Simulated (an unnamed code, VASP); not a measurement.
# VS2: VASP beside the unnamed code, part 2 of 2

Aim: how closely do two programs agree when they are given the same cell, functional and k mesh? Of the first pair: The structure shown is the start of the unnamed-code relaxation below; VASP solves that cell, so the two are compared at the walk's first step.

VASP 6.6.1 and the unnamed code.

So far: The starting structure; the unnamed code: relaxation, PBE; VASP: single point, PBE, start cell, pair 1.

## (3) VASP: single point, PBE, start cell, pair 1 (continued)

Level of this step: PBE, spin-polarised from a ferromagnetic start; plane waves and PAW (V_sv, S) (VASP).

Numbers of over 12 decimals in the logs are rounded to 6 here.

OUTCAR, selected parts (step 3):

```text
ion  position               nearest neighbor table
   1  0.333  0.667  0.323-   3 2.30   3 2.30   2 2.30   2 2.30   2 2.30   3 2.30
   2  0.000  0.000  0.371-   1 2.30   1 2.30   1 2.30
   3  0.667  0.333  0.275-   1 2.30   1 2.30   1 2.30

  LATTYP: Found a hexagonal cell.
 ALAT       =     3.1245040000
 C/A-ratio  =     9.4455251137

 Subroutine GETGRP returns: Found 12 space group operations
 (whereof  6 operations were pure point group operations)

The static configuration has the point symmetry C_3v.
 The point group associated with its full space group is D_3d.

 Found     10 irreducible k-points:

   k-points           NKPTS =     10   k-points in BZ     NKDIM =     10   number of bands    NBANDS=     21

   dimension x,y,z NGX =    20 NGY =   20 NGZ =  196
   dimension x,y,z NGXF=    40 NGYF=   40 NGZF=  392

   ENCUT  =  400.0 eV  29.40 Ry    5.42 a.u.   5.10  5.10 48.13*2*pi/ulx,y,z

   NELECT =      25.0000    total number of electrons

 k-points in reciprocal lattice and weights: Automatic mesh
   0.00000000  0.00000000  0.00000000       0.016
   0.12500000  0.00000000  0.00000000       0.094
   0.25000000  0.00000000  0.00000000       0.094
   0.37500000  0.00000000  0.00000000       0.094
   0.50000000  0.00000000  0.00000000       0.047
   0.12500000  0.12500000  0.00000000       0.094
   0.25000000  0.12500000  0.00000000       0.188
   0.37500000  0.12500000  0.00000000       0.188
   0.25000000  0.25000000  0.00000000       0.094
   0.37500000  0.25000000  0.00000000       0.094

 dipolmoment           0.000000      0.000000     -0.000003 electrons x Angstroem

 average (electrostatic) potential at core
       1 -83.9889       2 -94.6636       3 -94.6636

 E-fermi :  -2.9741

 spin component 1
 k-point     1 :       0.0000    0.0000    0.0000
  band No.  band energies     occupation
    ...
      9      -6.0517      1.00000
     10      -5.1817      1.00000
     11      -3.3970      0.99979
     12      -3.3970      0.99979
     13      -3.0227      0.72560
     14      -2.4284      0.00002
     15      -2.4284      0.00002
     16       0.6664      0.00000
     17       0.6664      0.00000
     18       1.9256      0.00000
    ...

 k-point     2 :       0.1250    0.0000    0.0000
  band No.  band energies     occupation
    ...
      9      -5.9730      1.00000
     10      -4.7315      1.00000
     11      -4.3992      1.00000
     12      -3.9193      1.00000
     13      -3.2163      0.99219
     14      -2.1743      0.00000
     15      -2.0332      0.00000
     16      -0.0673      0.00000
     17       0.4795      0.00000
     18       2.2493      0.00000
    ...

 k-point     3 :       0.2500    0.0000    0.0000
  band No.  band energies     occupation
    ...
      9      -6.5439      1.00000
     10      -5.9128      1.00000
     11      -4.5858      1.00000
     12      -4.3941      1.00000
     13      -3.5829      0.99999
     14      -1.9365      0.00000
     15      -1.8855      0.00000
     16      -0.3705      0.00000
     17       0.3470      0.00000
     18       3.0954      0.00000
    ...

 k-point     4 :       0.3750    0.0000    0.0000
  band No.  band energies     occupation
    ...
      9      -6.9415      1.00000
     10      -6.0851      1.00000
     11      -5.2971      1.00000
     12      -4.3548      1.00000
     13      -3.8897      1.00000
     14      -2.0827      0.00000
     15      -1.7120      0.00000
     16       0.4170      0.00000
     17       0.4231      0.00000
     18       3.3537      0.00000
    ...

 k-point     5 :       0.5000    0.0000    0.0000
  band No.  band energies     occupation
    ...
      9      -6.7588      1.00000
     10      -6.1988      1.00000
     11      -5.4703      1.00000
     12      -4.2507      1.00000
     13      -4.0039      1.00000
     14      -2.1916      0.00000
     15      -1.6052      0.00000
     16       0.4688      0.00000
     17       0.8672      0.00000
     18       3.1310      0.00000
    ...

 k-point     6 :       0.1250    0.1250    0.0000
  band No.  band energies     occupation
    ...
      9      -6.1707      1.00000
     10      -5.4344      1.00000
     11      -5.0735      1.00000
     12      -4.2741      1.00000
     13      -3.1869      0.98602
     14      -2.1126      0.00000
     15      -1.8939      0.00000
     16      -0.1319      0.00000
     17      -0.0851      0.00000
     18       2.8481      0.00000
    ...

  Total        2.3187012      2.3187015      2.7951816     -0.0000000      0.0000000      0.0000000
  in kB       14.8886509     14.8886527     17.9481872     -0.0000000      0.0000000      0.0000000
  external PRESSURE =      15.9084969 kB  Pullay stress =       0.0000000 kB

  energy-cutoff  :      400.00
  volume of cell :      249.52
      direct lattice vectors                 reciprocal lattice vectors
     3.124504000  0.000000000  0.000000000     0.320050798  0.184781404  0.000000000
    -1.562252000  2.705900000  0.000000000     0.000000000  0.369562807  0.000000000
     0.000000000  0.000000000 29.512581000     0.000000000  0.000000000  0.033883854

 POSITION                                       TOTAL-FORCE (eV/Angst)
 -----------------------------------------------------------------------------------
     -0.00000      1.80393      9.53350         0.000000      0.000000      0.000000
      0.00000      0.00000     10.96165        -0.000000      0.000000      1.031958
      1.56225      0.90197      8.10535        -0.000000     -0.000000     -1.031958
 -----------------------------------------------------------------------------------
    total drift:                                0.000000      0.000423     -0.000237

  FREE ENERGIE OF THE ION-ELECTRON SYSTEM (eV)
  ---------------------------------------------------
  free  energy   TOTEN  =       -19.7497516772 eV

  energy  without entropy=      -19.7438373528  energy(sigma->0) =      -19.74679452

 vacuum level on the upper side and lower side of the slab         2.445         2.445

 total charge
# of ion       s       p       d       tot
------------------------------------------
    1        2.274   6.291   3.116  11.681
    2        1.368   2.359   0.000   3.726
    3        1.368   2.359   0.000   3.726
--------------------------------------------------
tot          5.010  11.008   3.116  19.134

 magnetization (x)
# of ion       s       p       d       tot
------------------------------------------
    1        0.008   0.006   0.533   0.547
    2       -0.001  -0.013   0.000  -0.014
    3       -0.001  -0.013   0.000  -0.014
--------------------------------------------------
tot          0.006  -0.019   0.533   0.520

[... 6 further parts left out ...]
```

## (4) Differences

Known differences besides the potentials themselves: VASP starts from the moments at which the unnamed code ended; the unnamed code cuts the interaction across the vacuum, VASP repeats the sheet with a dipole correction (LDIPOL); the cutoff is 420 eV in the unnamed code and 400 eV in VASP. Total energies have different zeros and are not compared.

Forces (eV/Å; atoms numbered as in POSCAR):

```csv
atom,"unnamed code x, y, z","VASP x, y, z"
V1,"0.000, 0.000, 0.000","0.000, 0.000, 0.000"
S2,"0.000, 0.000, 1.029","0.000, 0.000, 1.032"
S3,"0.000, 0.000, -1.029","0.000, 0.000, -1.032"
```

The forces differ by 1.3 meV/Å r.m.s., which is 0.3 % of the r.m.s. force of 0.486 eV/Å (both taken over all components). Moments aren't recorded for both runs of this pair, so they may hold unlike magnetic states. Where the cell holds vacuum, a pressure given here is an average over it and none of the material.

## (5) the unnamed code: relaxation, PBE

This run makes the geometry at which the two programs are then compared.

The structure compared here is the end of the unnamed-code relaxation.

This is the run of step 2 again, met here at its other cell.

## (6) VASP: single point, PBE, relaxed cell, pair 2

The same cell, functional, mesh and smearing now go to VASP, with its own data sets.

INCAR

```
SYSTEM = VS2
PREC = Accurate
ENCUT = 400
EDIFF = 1E-06
NELM = 200
ISMEAR = -1
SIGMA = 0.05
LREAL = .FALSE.
ALGO = Normal
GGA = PE
NBANDS = 21
ISPIN = 2
MAGMOM = 0.54 -0.02 -0.02
LASPH = .TRUE.
LMAXMIX = 4
LORBIT = 11
LWAVE = .FALSE.
LCHARG = .FALSE.
ISIF = 2
LDIPOL = .TRUE.
IDIPOL = 3
DIPOL = 0.5 0.5 0.323
LVHAR = .TRUE.
GGA_COMPAT = .FALSE.
NELMDL = -8
```

POSCAR

```
VS2
1.0
    3.1885676782      0.0000000000      0.0000000000
   -1.5942838391      2.7613806110      0.0000000000
    0.0000000000      0.0000000000     29.5125807379
V S
1 2
Direct
    0.3333333333      0.6666666667      0.3230317296
    0.0000000000      0.0000000000      0.3727865622
    0.6666666667      0.3333333333      0.2732768970
```

KPOINTS

```
Automatic mesh
0
Gamma
8 8 1
0 0 0
```

PAW data sets: V_sv and S (PBE family, release 64).

Run with:

```console
mpirun -np 1 vasp_std
```

What it wrote:

```text
[... set-up lines as in an earlier step ...]
 entering main loop
       N       E                     dE             d eps       ncg     rms          rms(c)
DAV:   1     0.137263897603E+03    0.13726E+03   -0.11229E+04  1136   0.712E+02
DAV:   2    -0.105711566058E+02   -0.14784E+03   -0.14456E+03  1109   0.210E+02
DAV:   3    -0.232275660124E+02   -0.12656E+02   -0.12466E+02  1050   0.536E+01
DAV:   4    -0.235369755085E+02   -0.30941E+00   -0.30899E+00  1101   0.944E+00
[...]
DAV:  36    -0.198393975546E+02   -0.24504E-05   -0.26259E-08   619   0.578E-04    0.916E-04
DAV:  37    -0.198393989252E+02   -0.13706E-05   -0.59840E-08   626   0.154E-03    0.134E-04
DAV:  38    -0.198393995846E+02   -0.65942E-06   -0.72558E-09   615   0.419E-04
   1 F= -.19839400E+02 E0= -.19836822E+02  d E =-.515537E-02  mag=     0.6164
```

OUTCAR, selected parts (step 6):

```text
  Total       -0.1402301     -0.1402301     -0.1321221      0.0000000      0.0000000     -0.0000000
  in kB       -0.8646151     -0.8646151     -0.8146236      0.0000000      0.0000000     -0.0000000
  external PRESSURE =      -0.8479513 kB  Pullay stress =       0.0000000 kB

 POSITION                                       TOTAL-FORCE (eV/Angst)
 -----------------------------------------------------------------------------------
     -0.00000      1.84092      9.53350         0.000000     -0.000000     -0.000000
      0.00000      0.00000     11.00189         0.000000     -0.000000      0.006371
      1.59428      0.92046      8.06511        -0.000000      0.000000     -0.006371
 -----------------------------------------------------------------------------------
    total drift:                                0.000000     -0.000000     -0.000172

  FREE ENERGIE OF THE ION-ELECTRON SYSTEM (eV)
  ---------------------------------------------------
  free  energy   TOTEN  =       -19.8393995846 eV

  energy  without entropy=      -19.8342442155  energy(sigma->0) =      -19.83682190

 magnetization (x)
# of ion       s       p       d       tot
------------------------------------------
    1        0.008   0.006   0.588   0.602
    2       -0.001  -0.026   0.000  -0.027
    3       -0.001  -0.026   0.000  -0.027
--------------------------------------------------
tot          0.006  -0.045   0.588   0.549

[... 1 part as in an earlier step ...]

[... 2 further parts left out ...]
[key lines of the parts left out:]
E-fermi :  -3.1084
```

## (7) Comparison

What differs besides the data sets and the points named for the pairs above, as far as they apply: site moments are counted in spheres of each program's own size. Total energies have different zeros and are not compared.

Compared:

```csv
quantity,unnamed code,VASP,difference
total moment (μB),0.62,0.62,0.00
moment on V1 (μB),0.54,0.60,-0.06
```

The largest component of a force difference here is 6 meV/Å. Where the cell holds vacuum, a pressure given here is an average over it and none of the material.

## (8) Results

* r.m.s. force difference (single point, PBE, start cell, pair 1): 0.26 % of the r.m.s. force
* difference in total moment (single point, PBE, relaxed cell, pair 2): -6.8e-4 μB

**Reading.** The r.m.s. force difference is 0.26 % of the r.m.s. force (single point, PBE, start cell, pair 1), within the 3 % picked in this series as the mark of a large difference. How closely two codes agree says nothing of how well the functional describes the real material.

[Lines on the potential files, build, host, timing and source positions are cut from VASP's logs without a mark.]

[Logs are printed without paths, hosts, clocks, repeated set-up lines and the standing remarks that a program may print on its own settings, such as how far it seeks lower states.]

[Hosts, paths, dates, database ids (printed as entryN), source tags and the programs' standing remarks are cut or masked in the printed files.]

[VASP runs that did not converge can be left out without a line of their own.]
